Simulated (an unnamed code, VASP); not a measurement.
# BaGaSnH in two plane-wave programs

Wanted: the spread between two codes on one cell, functional and k mesh. The cell is taken from a series of runs on this material, whose earlier steps may have relaxed, scaled, displaced or heated it; both programs get it as it stands.

Calculated with the unnamed code; plane waves, with VASP 6.6.1 beside it; PBEsol.

## (1) Starting point

The structure is trigonal, space group P3m1 (No. 156). The conventional cell has a = 4.530 Å, b = 4.530 Å, c = 5.215 Å, α = 90.00°, β = 90.00°, γ = 120.00°. Nearest to Ba lie 3 H at 2.65 Å. Ga has 1 H at 1.73 Å and 3 Sn at 2.70 Å nearest. Sn has 3 Ga at 2.70 Å nearest. H has 1 Ga at 1.73 Å and 3 Ba at 2.65 Å nearest. Farther neighbours are not listed.

Structure file:

```xyz
4
Lattice="4.5302 0.0000 0.0000 -2.2651 3.9233 0.0000 0.0000 0.0000 5.2150" Properties=species:S:1:pos:R:3 pbc="T T T"
Ba    0.0000    2.6155    0.0014
Ga    0.0000    0.0000    3.0432
Sn    2.2651    1.3078    2.3832
H     0.0000    0.0000    4.7744
```

## (2) VASP: relaxation of cell and atoms, PBEsol

The relaxed volume is the usual yardstick between codes: in a stiff, nearly cubic crystal its relative difference is about their pressure difference at one cell divided by the bulk modulus.

Lines of VASP's logs that name or quote its potential files are left out.

INCAR reads:

```
SYSTEM = BaGaSnH
PREC = Accurate
ENCUT = 500
EDIFF = 1E-07
NELM = 120
ISMEAR = 0
SIGMA = 0.01
LREAL = .FALSE.
ALGO = Normal
GGA = PS
NBANDS = 25
LORBIT = 11
LWAVE = .FALSE.
LCHARG = .FALSE.
ISIF = 3
IBRION = 2
NSW = 80
EDIFFG = -0.005
LASPH = .TRUE.
GGA_COMPAT = .FALSE.
NELMIN = 4
EFERMI = MIDGAP
KPAR = 2
```

POSCAR reads:

```
BaGaSnH
1.0
    4.5302310000      0.0000000000      0.0000000000
   -2.2651160000      3.9232960000      0.0000000000
    0.0000000000      0.0000000000      5.2150470000
Ba Ga Sn H
1 1 1 1
Direct
    0.3333333220      0.6666664967      0.0002650024
    0.0000000000      0.0000000000      0.5835485279
    0.6666667713      0.3333332484      0.4569774731
    0.0000000000      0.0000000000      0.9155089110
```

KPOINTS reads:

```
Automatic mesh
0
Gamma
9 9 8
0 0 0
```

Potentials, in the order of the species: Ba_sv, Ga_d, Sn_d and H (PBE family, release 64).

On the command line:

```bash
mpirun -np 2 vasp_std
```

Numbers of over 12 decimals in the logs are rounded to 6 here.

Log:

```text
[banner, memory and clock lines left out]
running    2 mpi-ranks, on    1 nodes
 distrk:  each k-point on    1 cores,    2 groups
 distr:  one band on    1 cores,    1 groups

 POSCAR found type information on POSCAR BaGaSnH
 POSCAR found :  4 types and       4 ions
|                                                                             |
|               ----> ADVICE to this user running VASP <----                  |
|                                                                             |
|     You enforced a specific xc type in the INCAR file but a different       |
|     [... a line on the potential file left out ...]
|     I HOPE YOU KNOW WHAT YOU ARE DOING!                                     |
|                                                                             |

 LDA part: xc-table for (Slater+PW92), standard interpolation
 POSCAR, INCAR and KPOINTS ok, starting setup
 FFT: planning ... GRIDC
 FFT: planning ... GRID_SOFT
 FFT: planning ... GRID
 WAVECAR not read
 entering main loop
       N       E                     dE             d eps       ncg     rms          rms(c)
DAV:   1     0.315949572052E+03    0.31595E+03   -0.18258E+04  4060   0.203E+03
DAV:   2     0.222756247243E+02   -0.29367E+03   -0.28720E+03  4362   0.467E+02
DAV:   3    -0.138048332501E+02   -0.36080E+02   -0.35708E+02  5159   0.152E+02
DAV:   4    -0.156131110416E+02   -0.18083E+01   -0.18054E+01  6359   0.300E+01
DAV:   5    -0.156478387830E+02   -0.34728E-01   -0.34716E-01  5512   0.342E+00    0.551E+00
DAV:   6    -0.152762237483E+02    0.37162E+00   -0.50751E-01  5723   0.876E+00    0.304E+00
DAV:   7    -0.151951502526E+02    0.81073E-01   -0.58778E-01  5262   0.459E+00    0.660E-01
DAV:   8    -0.151961954755E+02   -0.10452E-02   -0.85323E-02  4570   0.218E+00    0.341E-01
DAV:   9    -0.151965570090E+02   -0.36153E-03   -0.79612E-03  5940   0.542E-01    0.775E-02
DAV:  10    -0.151966144216E+02   -0.57413E-04   -0.55273E-04  5027   0.169E-01    0.275E-02
DAV:  11    -0.151966327818E+02   -0.18360E-04   -0.73753E-05  5997   0.443E-02    0.115E-02
DAV:  12    -0.151966349619E+02   -0.21802E-05   -0.10193E-05  4871   0.251E-02    0.281E-03
DAV:  13    -0.151966346821E+02    0.27984E-06   -0.14661E-06  4463   0.868E-03    0.115E-03
DAV:  14    -0.151966345608E+02    0.12126E-06   -0.27889E-07  3972   0.330E-03    0.391E-04
DAV:  15    -0.151966345646E+02   -0.38044E-08   -0.44949E-08  2537   0.147E-03
   1 F= -.15196635E+02 E0= -.15196635E+02  d E =-.151966E+02
[...]
2 F= -.15197298E+02 E0= -.15197298E+02  d E =-.663009E-03
[...]
3 F= -.15197297E+02 E0= -.15197297E+02  d E =-.662915E-03
[...]
4 F= -.15197367E+02 E0= -.15197367E+02  d E =-.694849E-04
[...]
5 F= -.15197486E+02 E0= -.15197486E+02  d E =-.188860E-03
[...]
6 F= -.15197470E+02 E0= -.15197470E+02  d E =-.172442E-03
[...]
7 F= -.15197521E+02 E0= -.15197521E+02  d E =-.223647E-03
 curvature:  -2.04 expect dE=-0.437E-04 dE for cont linesearch -0.322E-07
 trial: gam= 0.29321 g(F)=  0.138E-04 g(S)=  0.758E-05 ort = 0.111E-05 (trialstep = 0.198E+01)
 search vector abs. value=  0.287E-04
 bond charge predicted
       N       E                     dE             d eps       ncg     rms          rms(c)
DAV:   1    -0.151978682000E+02   -0.34717E-03   -0.15163E-02  4857   0.114E+00    0.109E-01
DAV:   2    -0.151976276317E+02    0.24057E-03   -0.12003E-03  4979   0.425E-01    0.526E-02
DAV:   3    -0.151975419774E+02    0.85654E-04   -0.22737E-04  6647   0.158E-01    0.136E-02
DAV:   4    -0.151975367881E+02    0.51893E-05   -0.24724E-05  4955   0.399E-02    0.564E-03
DAV:   5    -0.151975356144E+02    0.11737E-05   -0.23541E-06  6031   0.140E-02    0.222E-03
DAV:   6    -0.151975353114E+02    0.30300E-06   -0.21792E-07  3939   0.332E-03    0.554E-04
DAV:   7    -0.151975352744E+02    0.36947E-07   -0.26112E-08  2243   0.156E-03
   8 F= -.15197535E+02 E0= -.15197535E+02  d E =-.141479E-04
 trial-energy change:   -0.000014  1 .order   -0.000016   -0.000043    0.000012
 step:   1.4947(harm=  1.5518)  dis= 0.00077  next Energy=   -15.197537 (dE=-0.156E-04)
 reached required accuracy - stopping structural energy minimisation
```

From OUTCAR (step 2):

```text
ion  position               nearest neighbor table
   1  0.333  0.667  0.000-   4 2.65   4 2.65   4 2.65   2 3.40   2 3.40   2 3.40   3 3.54   3 3.54
                             3 3.54   3 3.86   3 3.86   3 3.86
   2  0.000  0.000  0.584-   4 1.73   3 2.70   3 2.70   3 2.70   1 3.40   1 3.40   1 3.40
   3  0.667  0.333  0.457-   2 2.70   2 2.70   2 2.70   1 3.54   1 3.54   1 3.54   1 3.86   1 3.86
                             1 3.86
   4  0.000  0.000  0.916-   2 1.73   1 2.65   1 2.65   1 2.65

  LATTYP: Found a hexagonal cell.
 ALAT       =     4.5302310000
 C/A-ratio  =     1.1511658015

 Subroutine GETGRP returns: Found  6 space group operations
 (whereof  6 operations were pure point group operations)

The static configuration has the point symmetry C_3v.

 Found     81 irreducible k-points:

   k-points           NKPTS =     81   k-points in BZ     NKDIM =     81   number of bands    NBANDS=     25

   dimension x,y,z NGX =    36 NGY =   36 NGZ =   40
   dimension x,y,z NGXF=    72 NGYF=   72 NGZF=   80

   ENCUT  =  500.0 eV  36.75 Ry    6.06 a.u.   8.26  8.26  9.51*2*pi/ulx,y,z

   NELECT =      38.0000    total number of electrons

 k-points in reciprocal lattice and weights: Automatic mesh
   0.00000000  0.00000000  0.00000000       0.002
   0.11111111  0.00000000  0.00000000       0.009
   0.22222222  0.00000000  0.00000000       0.009
   0.33333333  0.00000000  0.00000000       0.009
   0.44444444  0.00000000  0.00000000       0.009
   0.11111111  0.11111111  0.00000000       0.009
   0.22222222  0.11111111  0.00000000       0.019
   0.33333333  0.11111111  0.00000000       0.019
   0.44444444  0.11111111  0.00000000       0.009
[...]
0.33333333  0.22222222  0.50000000       0.019
   0.33333333  0.33333333  0.50000000       0.003

 average (electrostatic) potential at core
       1 -35.3920       2 -65.7812       3-101.7868       4 -31.7402

 E-fermi :   4.4243

 k-point     1 :       0.0000    0.0000    0.0000
  band No.  band energies     occupation
    ...
     15      -5.1238      2.00000
     16      -0.1979      2.00000
     17       3.0582      2.00000
     18       3.6781      2.00000
     19       3.6781      2.00000
     20       4.8837      0.00000
     21       7.5066      0.00000
     22       7.5066      0.00000
     23       7.7134      0.00000
     24       8.0119      0.00000
    ...

 k-point     2 :       0.1111    0.0000    0.0000
  band No.  band energies     occupation
    ...
     15      -4.9720      2.00000
     16      -0.3018      2.00000
     17       2.6762      2.00000
     18       3.4391      2.00000
     19       3.6003      2.00000
     20       5.5962      0.00000
     21       6.6439      0.00000
     22       7.3194      0.00000
     23       7.4895      0.00000
     24       7.9424      0.00000
    ...

 k-point     3 :       0.2222    0.0000    0.0000
  band No.  band energies     occupation
    ...
     15      -4.5541      2.00000
     16      -0.6756      2.00000
     17       1.9702      2.00000
     18       3.3804      2.00000
     19       3.3976      2.00000
     20       5.4807      0.00000
     21       6.8193      0.00000
     22       7.0913      0.00000
     23       7.2250      0.00000
     24       7.8777      0.00000
    ...

  Total       -0.0106584     -0.0106584     -0.0199941      0.0000000      0.0000000      0.0000000
  in kB       -0.1826066     -0.1826067     -0.3425524      0.0000000      0.0000000      0.0000000
  external PRESSURE =      -0.2359219 kB  Pullay stress =       0.0000000 kB

  energy-cutoff  :      500.00
  volume of cell :       93.52
      direct lattice vectors                 reciprocal lattice vectors
     4.537640566 -0.000000001 -0.000000000     0.220378848  0.127235787 -0.000000000
    -2.268820785  3.929712877  0.000000000     0.000000000  0.254471518 -0.000000000
    -0.000000000  0.000000000  5.244389514     0.000000000 -0.000000000  0.190679963

 POSITION                                       TOTAL-FORCE (eV/Angst)
 -----------------------------------------------------------------------------------
     -0.00000      2.61981      0.00287        -0.000000      0.000000      0.004829
     -0.00000      0.00000      3.06050         0.000000     -0.000000      0.000752
      2.26882      1.30990      2.40392        -0.000000      0.000000     -0.000954
     -0.00000      0.00000      4.79231         0.000000     -0.000000     -0.004627
 -----------------------------------------------------------------------------------
    total drift:                               -0.000473      0.000472     -0.001160

  FREE ENERGIE OF THE ION-ELECTRON SYSTEM (eV)
  ---------------------------------------------------
  free  energy   TOTEN  =       -15.1975352744 eV

  energy  without entropy=      -15.1975352744  energy(sigma->0) =      -15.19753527

 reached required accuracy - stopping structural energy minimisation

 total charge
# of ion       s       p       d       tot
------------------------------------------
    1        2.006   5.579   0.352   7.936
    2        0.909   0.795   9.962  11.667
    3        1.146   1.302   9.946  12.394
    4        0.519   0.008   0.000   0.527
--------------------------------------------------
tot          4.580   7.684  20.260  32.524

[... 3 further parts left out ...]
```

CONTCAR:

```
BaGaSnH
   1.00000000000000
     4.5376405663984842   -0.0000000009406312   -0.0000000000000000
    -2.2688207848316440    3.9297128774552799    0.0000000000000000
    -0.0000000000000000    0.0000000000000001    5.2443895135431449
  Ba              Ga              Sn              H
     1     1     1     1
Direct
     0.3333333220000014    0.6666664967000031    0.0005475426195242
     0.0000000000000000    0.0000000000000000    0.5835759415319807
     0.6666667713000010    0.3333332484000024    0.4583789857234447
     0.0000000000000000    0.0000000000000000    0.9137974445250493
```

Harder data sets than Ba_sv exist (the GW ones), and pressures, volumes and forces can shift noticeably with them. The run keeps the 6 symmetry operations of its start, so it cannot find a distortion of lower symmetry.

(Part 1 of 2 ends here.)

[Lines on the potential files, build, host, timing and source positions are cut from VASP's logs without a mark.]

[Logs are printed without paths, hosts, clocks, repeated set-up lines and the standing remarks that a program may print on its own settings, such as how far it seeks lower states.]

[Hosts, paths, dates, database ids (printed as entryN), source tags and the programs' standing remarks are cut or masked in the printed files.]

[VASP runs that did not converge can be left out without a line of their own.]
